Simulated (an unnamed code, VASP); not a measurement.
# CaHCl in two plane-wave programs

Aim: how closely do two programs agree when they are given the same cell, functional and k mesh? The cell is taken from a series of runs on this material, whose earlier steps may have relaxed, scaled, displaced or heated it; both programs get it as it stands.

Calculated with the unnamed code; plane waves, with VASP 6.6.1 beside it; HSE06 with D3(BJ).

## Step 1: The structure

It takes space group P4/nmm (No. 129, tetragonal). The conventional cell has a = 3.851 Å, b = 3.851 Å, c = 6.861 Å, α = 90.00°, β = 90.00°, γ = 90.00°. Nearest to Ca lie 4 H at 2.34 Å and 5 Cl at 2.92 to 3.17 Å. H has 4 Ca at 2.34 Å nearest. Nearest to Cl lie 5 Ca at 2.92 to 3.17 Å and 4 H at 3.05 Å. Farther neighbours and most contacts between anions are not listed.

## Step 2: unnamed code: single point, HSE06 with D3(BJ)

The unnamed code runs on its default PAW (the set named soft_2) files.

A single point takes one fixed geometry, so differences don't come from the geometry; what else differs is listed under the comparison.

The input, input.yaml:

```yaml
crystal:
  lattice:
    - [3.851, 0.0, 0.0]
    - [0.0, 3.851, 0.0]
    - [0.0, 0.0, 6.861]
  atoms:
    - { symbol: Ca, position: [1.0, 0.5, 0.1928968091] }
    - { symbol: Ca, position: [0.5, 1.0, 0.8071031909] }
    - { symbol: H, position: [0.0, 0.0, 0.0] }
    - { symbol: H, position: [0.5, 0.5, 0.0] }
    - { symbol: Cl, position: [0.0, 0.5, 0.6545573978] }
    - { symbol: Cl, position: [0.5, 0.0, 0.3454426022] }
kpoints:
  mp_grid: { grid: [4, 4, 2] }
hamiltonian:
  xc: hse06
  dispersion: d3bj
scf:
  occupations: { method: fixed }
  n_extra_bands: 6
  lower_state_search: "off"
  convergence: { dr2_threshold: 1.0e-09 }
output:
  eigenvalues: true
basis:
  ecutwfc: 650
```

Launch:

```bash
> dft run input.yaml --threads 24 --pin off --max-ram 44236MiB --backend cpu --events-out ev --progress --plain --runs-dir out
```

Numbers of over 12 decimals in the logs are rounded to 6 here.

The program printed:

```text
scf.n_extra_bands = 6 over 18 filled bands (N_el = 36.0): the run solves 24 bands
Engine: dft, x86_64-unknown-linux-gnu
Pseudopotentials: kind: paw
Pseudopotential: Ca, paw, valence charge 10, recommended cutoff 420 eV (normal), Ca.paw
Pseudopotential: H, paw, valence charge 1, recommended cutoff 420 eV (normal), H.paw
Pseudopotential: Cl, paw, valence charge 7, recommended cutoff 420 eV (normal), Cl.paw
Functional definition: HSE06
  parameter a = 0.25
  parameter omega = 0.11/bohr
  exchange = pbe_x - a*pbe_x_sr(omega) + a*exact_x_sr(omega)
  correlation = pbe_c
davidson cushion auto → on  (no smearing: the cushion is to keep the highest requested band from converging to the state above it; pin scf.eigensolver.cushion to override)
Crystal: 6 atoms, lattice volume = 101.750 Å³
Basis set: ecut = 650 eV, 3801 PW (Γ)
Bands: 24, of which v1, the nominal top of the filled ones, is band 18 counted from 1 (17 counted from 0)
Symmetry: 16 space group operations
Space group: P4/nmm (ITA 129), of the structure as read, at distance tolerance 4.7e-5 Å
k-points: 12 of 32
Non-local potential: Ca, projectors of the file, l = 0: 3, l = 1: 2, l = 2: 2
Non-local potential: H, projectors of the file, l = 0: 2, l = 1: 1
Non-local potential: Cl, projectors of the file, l = 0: 2, l = 1: 2, l = 2: 2
PAW form: soft (Blöchl's): semilocal exchange-correlation on the pseudo side does not see the compensation charge
PAW frozen core: Ca, regenerated for the run's functional, and the local potential with it (the file was generated under x = pbe(κ = 0.804, μ = 0.219515), c = pbe(β = 0.066725))
PAW frozen core: Cl, regenerated for the run's functional, and the local potential with it (the file was generated under x = pbe(κ = 0.804, μ = 0.219515), c = pbe(β = 0.066725))
PAW one-centre angular grid: Ca, 110 points (default); XC on 64 Gauss nodes
PAW one-centre angular grid: H, 110 points (default); XC on 64 Gauss nodes
PAW one-centre angular grid: Cl, 110 points (default); XC on 64 Gauss nodes
Initial density: superposition of atomic densities (neutral atoms: chi_scale 0, normalization atom), corrected by the library's trained network
Initial wavefunctions: pseudopotential atomic-orbital guess
Functional: x = pbe(κ = 0.804, μ = 0.219515), c = pbe(β = 0.066725), warm-up for x = pbe(κ = 0.804, μ = 0.219515) + 0.25 (exact − pbe) at short range (hse, ω = 0.207870 Å⁻¹), c = pbe(β = 0.066725); HSE06 as pw.x's `hse` composes it (authors' and Libxc's form: `xc: wpbeh`)
SCF iter   1: F=—  HF=-5835.054808 eV  |F-HF|=—  |Δ(HF+E_count)|=         —  Δρ=1.14e-3  dr2=7.98e-4  ethr=1.77e-3  ⟨swp⟩=12.2  Hψ=1665  notcnv=0
preconditioner: auto → none  [insulator: Δε(μ)=3.797 eV  Ē_g=15.931 eV  n_scr=16 (ndim 8)  ℏωp=20.8 eV  f_vac=0.000]
SCF iter   2: F=—  HF=-5835.055984 eV  |F-HF|=—  |Δ(HF+E_count)|=   1.18e-3  Δρ=4.88e-4  dr2=1.02e-4  ethr=2.22e-6  ⟨swp⟩=6.5  Hψ=1153  notcnv=0  defer=4
SCF iter   3: F=-5835.056183 eV  HF=-5835.056130 eV  |F-HF|=5.32e-5  |Δ(HF+E_count)|=   1.46e-4  Δρ=2.37e-4  dr2=2.23e-5  ethr=2.84e-7  ⟨swp⟩=4.7  Hψ=858  notcnv=0  defer=3
SCF 1 stopped early in 3 iterations: F = -5835.056183 eV  dr2 = 2.23e-5
  greatest PAW one-centre occupation: 0.995 electrons in one spin orbital (limit 2), on the Ca atom at site 1 (counted from 0), in its partial waves of l = 0
Initial density: handed on by an earlier stage of this run
Initial wavefunctions: those handed on with the density
Functional: x = pbe(κ = 0.804, μ = 0.219515) + 0.25 (exact − pbe) at short range (hse, ω = 0.207870 Å⁻¹), c = pbe(β = 0.066725); HSE06 as pw.x's `hse` composes it (authors' and Libxc's form: `xc: wpbeh`)
Exchange kernel: α = 0.2500, screened, ω = 0.2079 Å⁻¹, Wigner–Seitz truncation, v(0) = 1025.0214 eV·Å³, q-mesh 4×4×2, nearest image of the exchange supercell L = 13.72 Å, pair-density grid 20×20×36, without the augmentation charges, whose exchange is taken in its separable form by FFT convolution over the k-point mesh (sized by the pseudopotential files, 36×36×60 at the most), smooth part of the exact exchange by density-matrix convolution
Frozen-core exchange: fock
SCF iter   1: F=—  HF=-5838.426401 eV  |F-HF|=—  |Δ(HF+E_count)|=         —  Δρ=3.74e-3  dr2=2.12e-2  ethr=6.20e-7  ⟨swp⟩=9.9  Hψ=1836  notcnv=0
preconditioner: auto → none  [insulator: Δε(μ)=5.010 eV  Ē_g=12.230 eV  n_scr=16 (ndim 8)  ℏωp=16.5 eV  f_vac=0.000]
SCF iter   2: F=—  HF=-5838.417206 eV  |F-HF|=—  |Δ(HF+E_count)|=   9.20e-3  Δρ=1.61e-3  dr2=2.58e-3  ethr=6.20e-7  ⟨swp⟩=6.7  Hψ=1319  notcnv=0  defer=17
SCF iter   3: F=—  HF=-5838.428282 eV  |F-HF|=—  |Δ(HF+E_count)|=   1.11e-2  Δρ=8.10e-4  dr2=8.95e-4  ethr=6.20e-7  ⟨swp⟩=5.7  Hψ=1180  notcnv=0
SCF iter   4: F=—  HF=-5838.427926 eV  |F-HF|=—  |Δ(HF+E_count)|=   3.55e-4  Δρ=1.87e-4  dr2=4.07e-5  ethr=6.20e-7  ⟨swp⟩=5.0  Hψ=995  notcnv=0
SCF iter   5: F=—  HF=-5838.428174 eV  |F-HF|=—  |Δ(HF+E_count)|=   2.48e-4  Δρ=1.03e-4  dr2=1.59e-5  ethr=6.56e-8  ⟨swp⟩=5.6  Hψ=1089  notcnv=0
iter 6 solved again at ethr=1.03e-9 eV; its pass at ethr=4.33e-8 eV (dr2=3.71e-7 eV) is discarded
SCF iter   6: F=-5838.428168 eV  HF=-5838.428168 eV  |F-HF|=3.11e-7  |Δ(HF+E_count)|=   6.23e-6  Δρ=1.75e-5  dr2=6.58e-7  ethr=1.03e-9  ⟨swp⟩=4.4  Hψ=1585  notcnv=0  defer=1
SCF 2 stopped early in 6 iterations: F = -5838.428168 eV  dr2 = 6.58e-7
  greatest PAW one-centre occupation: 0.996 electrons in one spin orbital (limit 2), on the Ca atom at site 1 (counted from 0), in its partial waves of l = 0
hybrid outer 1: dexx = +1.366e-2 eV, tail = 1.08e-5 eV
Exchange kernel: α = 0.2500, screened, ω = 0.2079 Å⁻¹, Wigner–Seitz truncation, v(0) = 1025.0214 eV·Å³, q-mesh 4×4×2, nearest image of the exchange supercell L = 13.72 Å, pair-density grid 20×20×36, without the augmentation charges, whose exchange is taken in its separable form by FFT convolution over the k-point mesh (sized by the pseudopotential files, 36×36×60 at the most), smooth part of the exact exchange by density-matrix convolution
Frozen-core exchange: fock
SCF iter   1: F=—  HF=-5838.428147 eV  |F-HF|=—  |Δ(HF+E_count)|=         —  Δρ=3.22e-5  dr2=6.79e-7  ethr=1.50e-7  ⟨swp⟩=5.7  Hψ=853  notcnv=0
preconditioner: auto → none  [insulator: Δε(μ)=4.970 eV  Ē_g=12.102 eV  n_scr=16 (ndim 8)  ℏωp=16.5 eV  f_vac=0.000]
iter 2 solved again at ethr=1.20e-10 eV; its pass at ethr=1.72e-9 eV (dr2=4.33e-8 eV) is discarded
SCF iter   2: F=—  HF=-5838.428147 eV  |F-HF|=—  |Δ(HF+E_count)|=   2.23e-7  Δρ=1.46e-5  dr2=6.65e-8  ethr=1.20e-10  ⟨swp⟩=2.8  Hψ=1531  notcnv=0
SCF iter   3: F=—  HF=-5838.428147 eV  |F-HF|=—  |Δ(HF+E_count)|=   2.51e-7  Δρ=5.46e-6  dr2=2.61e-8  ethr=1.20e-10  ⟨swp⟩=6.9  Hψ=997  notcnv=0  defer=16
SCF iter   4: F=-5838.428147 eV  HF=-5838.428147 eV  |F-HF|=3.84e-10  |Δ(HF+E_count)|=   1.02e-8  Δρ=5.53e-7  dr2=9.46e-10  ethr=7.04e-11  ⟨swp⟩=4.2  Hψ=839  notcnv=0
SCF 3 converged in 4 iterations: F = -5838.428147 eV  dr2 = 9.46e-10
hybrid outer 2: dexx = +3.609e-7 eV, tail = 5.02e-9 eV, Δε = 8.48e-4 eV (about 1.87e-5 eV left of the loop's levels)
the search or the solves at the SCF's close seem to have found levels that the self-consistency loop had missed (the run counts 1). By its estimate they hold under 1e-12 electrons; where the run keeps them, the occupations were computed again with them
hybrid SCF converged: 2 outer / 10 inner (+3 warm-up), last move |dexx| = 3.61e-7 eV, tail = 5.02e-9 eV
Stability not checked: this state was not tested for a lower state beside it, because the functional holds exact exchange (a hybrid, or Hartree-Fock), whose exchange loop this test does not read (fock_operator; see scf.lower_state_search)
Free energy (F): -5838.428148 eV
Frozen-core exchange: fock
Harris-Foulkes:  -5838.428148 eV  (|F-HF|=3.84e-10)
Internal energy: -5838.428148 eV  (E = F + TS)
E sigma→0 (E₀):  -5838.428148 eV
Fermi energy:    4.286015 eV
--- Per-component energies (eV) ---
  E_band       = -374.530889
  E_kinetic    = 906.747848
  E_local      = -1835.308265  (includes V_loc(G=0)·N_el)
  E_nonlocal   = 185.162712
  E_hartree    = 584.063499
  E_xc         = -408.113240
  E_vxc        = -487.531872  (∫ρ·V_xc dr)
  E_exx        = -91.705324  (= α·E_x^exact, valence–valence)
  E_paw        = -3049.092279  (= ΣΔE_a)
  E_vpaw       = -128.317646  (= ΣTr[D̂ρ^β])
  E_aug_tail   = 0.000007  (compensation charges beyond the density's cutoff)
  E_ewald      = -2128.098567
  E_disp       = -1.557788  (pairwise vdW)
  E_core_change = -0.526751  (= ΣΔE_core)
  E_smearing   = -0.000000  (= −TS)
  E_closure    = -0.000000  (closes the sum)
  Σ components = -5838.428148   (vs F -5838.428148, Δ=0.00e0)
--- Band table (eV; the first three rows and the last of 12) ---
  k-point 0: bands = [... 14 lower, 2.4167, 2.4167, 2.5702, 4.2633, 9.6909, 10.4869, 10.9512, 10.9512, ... 2 higher]
  k-point 1: bands = [... 14 lower, 2.4247, 2.4247, 3.7082, 4.2860, 9.2555, 10.0286, 11.0446, 11.0446, ... 2 higher]
  k-point 2: bands = [... 14 lower, 2.1631, 2.2224, 3.3588, 4.0679, 10.0873, 10.3393, 10.6049, 10.6711, ... 2 higher]
  k-point 11: bands = [... 14 lower, 1.4314, 1.4314, 3.3318, 3.3318, 10.8315, 10.8315, 12.3803, 12.3803, ... 2 higher]
```

Wall time 4.2 s (24 threads of Intel Xeon 6975P-C (Granite Rapids), shared host); peak memory 2.7 GiB.

The column dr2 measures how far the density is from self-consistency, as an energy; F and HF (Harris–Foulkes) agree once it is small.

## Step 3: VASP: single point, HSE06 with D3(BJ)

The same cell, functional and mesh now go to VASP, with its own data sets.

Lines of VASP's logs that name or quote its potential files are left out.

The run reads the wave functions of an earlier VASP run, which isn't shown here.

The input, INCAR:

```
SYSTEM = CaHCl
PREC = Accurate
ENCUT = 400
EDIFF = 1E-06
NELM = 100
ISMEAR = 0
SIGMA = 0.01
LREAL = .FALSE.
ALGO = Normal
LHFCALC = .TRUE.
AEXX = 0.25
GGA = PE
HFSCREEN = 0.208
IVDW = 12
VDW_S6 = 1
VDW_S8 = 2.31
VDW_A1 = 0.383
VDW_A2 = 5.685
LASPH = .TRUE.
NBANDS = 24
PRECFOCK = Fast
LORBIT = 11
LWAVE = .FALSE.
LCHARG = .FALSE.
KPAR = 4
NCORE = 2
ISIF = 2
```

The input, POSCAR:

```
CaHCl
1.0
    3.8510000000      0.0000000000      0.0000000000
    0.0000000000      3.8510000000      0.0000000000
    0.0000000000      0.0000000000      6.8610000000
Ca H Cl
2 2 2
Direct
    0.0000000000      0.5000000000      0.1928968091
    0.5000000000      0.0000000000      0.8071031909
    0.0000000000      0.0000000000      0.0000000000
    0.5000000000      0.5000000000      0.0000000000
    0.0000000000      0.5000000000      0.6545573978
    0.5000000000      0.0000000000      0.3454426022
```

The input, KPOINTS:

```
Automatic mesh
0
Gamma
4 4 2
0 0 0
```

PAW data sets: Ca_sv, H and Cl (PBE family, release 64).

Launch:

```bash
> mpirun -np 8 vasp_std
```

The program printed:

```text
[banner, memory and clock lines left out]
running    8 mpi-ranks, on    1 nodes
 distrk:  each k-point on    2 cores,    4 groups
 distr:  one band on    2 cores,    1 groups

 POSCAR found type information on POSCAR CaH Cl
 POSCAR found :  3 types and       6 ions
 LDA part: xc-table for (Slater+PW92), standard interpolation
 found WAVECAR, reading the header
 POSCAR, INCAR and KPOINTS ok, starting setup
 FFT: planning ... GRIDC
 FFT: planning ... GRID_SOFT
 FFT: planning ... GRID
 reading WAVECAR
 the WAVECAR file was read successfully
 initial charge from wavefunction
 entering main loop
       N       E                     dE             d eps       ncg     rms          rms(c)
DAV:   1    -0.263261540334E+02   -0.26326E+02   -0.75974E-01   680   0.479E+00    0.824E-01
DAV:   2    -0.263337383667E+02   -0.75843E-02   -0.37091E-02   824   0.125E+00    0.460E-01
DAV:   3    -0.263305598582E+02    0.31785E-02   -0.35025E-03   752   0.469E-01    0.283E-01
DAV:   4    -0.263297338660E+02    0.82599E-03   -0.18917E-03   840   0.259E-01    0.178E-01
DAV:   5    -0.263295690038E+02    0.16486E-03   -0.54396E-04   992   0.109E-01    0.108E-01
DAV:   6    -0.263295161447E+02    0.52859E-04   -0.86982E-05   920   0.443E-02    0.612E-02
DAV:   7    -0.263294962612E+02    0.19884E-04   -0.18186E-05   744   0.235E-02    0.344E-02
DAV:   8    -0.263294893369E+02    0.69244E-05   -0.52705E-06   720   0.150E-02    0.196E-02
DAV:   9    -0.263294870736E+02    0.22633E-05   -0.15191E-06   544   0.963E-03    0.115E-02
DAV:  10    -0.263294864566E+02    0.61693E-06   -0.10134E-06   568   0.656E-03
   1 F= -.27886950E+02 E0= -.27886950E+02  d E =-.153757E-26
```

From OUTCAR (step 3):

```text
ion  position               nearest neighbor table
   1  0.000  0.500  0.193-   6 2.92   6 2.92   6 2.92   6 2.92
   2  0.500  0.000  0.807-   5 2.92   5 2.92   5 2.92   5 2.92
   3  0.000  0.000  0.000-
   4  0.500  0.500  0.000-
   5  0.000  0.500  0.655-   2 2.92   2 2.92   2 2.92   2 2.92
   6  0.500  0.000  0.345-   1 2.92   1 2.92   1 2.92   1 2.92

  LATTYP: Found a simple tetragonal cell.
 ALAT       =     3.8510000000
 C/A-ratio  =     1.7816151649

 Subroutine GETGRP returns: Found 16 space group operations
 (whereof  8 operations were pure point group operations)

The static configuration has the point symmetry D_2d.
 The point group associated with its full space group is D_4h.

 Found     12 irreducible k-points:

   k-points           NKPTS =     12   k-points in BZ     NKDIM =     32   number of bands    NBANDS=     24

   dimension x,y,z NGX =    28 NGY =   28 NGZ =   48
   dimension x,y,z NGXF=    56 NGYF=   56 NGZF=   96

   ENCUT  =  400.0 eV  29.40 Ry    5.42 a.u.   6.28  6.28 11.19*2*pi/ulx,y,z

   NELECT =      36.0000    total number of electrons

 k-points in reciprocal lattice and weights: Automatic mesh
   0.00000000  0.00000000  0.00000000       0.031
   0.25000000  0.00000000  0.00000000       0.125
   0.50000000  0.00000000  0.00000000       0.062
   0.25000000  0.25000000  0.00000000       0.125
   0.50000000  0.25000000  0.00000000       0.125
   0.50000000  0.50000000  0.00000000       0.031
   0.00000000  0.00000000  0.50000000       0.031
   0.25000000  0.00000000  0.50000000       0.125
   0.50000000  0.00000000  0.50000000       0.062
   0.25000000  0.25000000  0.50000000       0.125
   0.50000000  0.25000000  0.50000000       0.125
   0.50000000  0.50000000  0.50000000       0.031

  exchange ACFDT corr.  =         0.00000000  see jH, gK, PRB 81, 115126

 average (electrostatic) potential at core
       1 -41.1693       2 -41.1693       3 -27.1025       4 -27.1025       5 -88.7537
       6 -88.7537

 E-fermi :   1.2641

 k-point     1 :       0.0000    0.0000    0.0000
  band No.  band energies     occupation
    ...
     14      -1.2130      2.00000
     15      -0.6801      2.00000
     16      -0.6801      2.00000
     17      -0.5270      2.00000
     18       1.1681      2.00000
     19       6.6021      0.00000
     20       7.3995      0.00000
     21       7.8675      0.00000
     22       7.8675      0.00000
     23       8.6003      0.00000
    ...

 k-point     2 :       0.2500    0.0000    0.0000
  band No.  band energies     occupation
    ...
     14      -1.4815      2.00000
     15      -0.9355      2.00000
     16      -0.8751      2.00000
     17       0.2634      2.00000
     18       0.9734      2.00000
     19       6.9993      0.00000
     20       7.2521      0.00000
     21       7.5170      0.00000
     22       7.5876      0.00000
     23       8.6243      0.00000
    ...

 k-point     3 :       0.5000    0.0000    0.0000
  band No.  band energies     occupation
    ...
     14      -1.7826      2.00000
     15      -1.2349      2.00000
     16      -1.2349      2.00000
     17       0.6736      2.00000
     18       0.6736      2.00000
     19       7.3627      0.00000
     20       7.3627      0.00000
     21       8.0415      0.00000
     22       8.0415      0.00000
     23       8.2273      0.00000
    ...

 Edisp (eV)   -1.55746

  Total      -1.97515    -1.97515    -1.58343     0.00000    -0.00000     0.00000
  in kB     -31.10115   -31.10115   -24.93298     0.00000    -0.00000     0.00000
  external pressure =      -29.05 kB  Pullay stress =        0.00 kB

  energy-cutoff  :      400.00
  volume of cell :      101.75
      direct lattice vectors                 reciprocal lattice vectors
     3.851000000  0.000000000  0.000000000     0.259672812  0.000000000  0.000000000
     0.000000000  3.851000000  0.000000000     0.000000000  0.259672812  0.000000000
     0.000000000  0.000000000  6.861000000     0.000000000  0.000000000  0.145751348

 POSITION                                       TOTAL-FORCE (eV/Angst)
 -----------------------------------------------------------------------------------
      0.00000      1.92550      1.32347         0.000000      0.000000     -0.079520
      1.92550      0.00000      5.53753         0.000000     -0.000000      0.079520
      0.00000      0.00000      0.00000         0.000000      0.000000     -0.000000
      1.92550      1.92550      0.00000         0.000000     -0.000000     -0.000000
      0.00000      1.92550      4.49092         0.000000     -0.000000     -0.073933
      1.92550      0.00000      2.37008        -0.000000     -0.000000      0.073933
 -----------------------------------------------------------------------------------
    total drift:                                0.000000     -0.000000      0.000001

  FREE ENERGIE OF THE ION-ELECTRON SYSTEM (eV)
  ---------------------------------------------------
  free  energy   TOTEN  =       -27.8869498422 eV

  energy  without entropy=      -27.8869498422  energy(sigma->0) =      -27.88694984

 total charge
# of ion       s       p       d       tot
------------------------------------------
    1        2.021   5.854   0.189   8.064
    2        2.021   5.854   0.189   8.064
    3        0.555   0.001   0.000   0.556
    4        0.555   0.001   0.000   0.556
    5        1.587   3.594   0.000   5.181
    6        1.587   3.594   0.000   5.181
--------------------------------------------------
tot          8.323  18.900   0.378  27.601

[... 3 further parts left out ...]
```

The gap is read on the k-mesh alone, so it is an upper bound where the band edges lie off the mesh. The k-mesh is coarse for exact exchange; levels may shift by about 0.1 eV on a finer one.

## Step 4: Side by side

Known differences besides the potentials themselves: exact exchange at q = 0 is treated differently, which shows on coarse meshes; VASP keeps PBE cores, the unnamed code makes them for the functional; fixed occupations in the unnamed code, narrow Gaussian smearing in VASP; the cutoff is 650 eV in the unnamed code and 400 eV in VASP; VASP takes a coarser grid for exact exchange (PRECFOCK = Fast). Total energies have different zeros and are not compared.

Both answers:

| quantity | unnamed code | VASP | difference |
| --- | --- | --- | --- |
| gap on the k mesh (eV) | 4.969 | 4.973 | -0.004 |

A gap on the mesh is an upper bound, since the band edges may lie between its points.

## Step 5: Outcome

- difference in gap on the k mesh (single point, HSE06 with D3(BJ)): -0.0038 eV

**Reading.** The difference in gap on the k mesh is -0.0038 eV (single point, HSE06 with D3(BJ)), within the 0.08 eV picked in this series as the mark of a large difference. How closely two codes agree says nothing of how well the functional describes the real material.

[Lines on the potential files, build, host, timing and source positions are cut from VASP's logs without a mark.]

[Logs are printed without paths, hosts, clocks, repeated set-up lines and the standing remarks that a program may print on its own settings, such as how far it seeks lower states.]

[Hosts, paths, dates, database ids (printed as entryN), source tags and the programs' standing remarks are cut or masked in the printed files.]

[VASP runs that did not converge can be left out without a line of their own.]
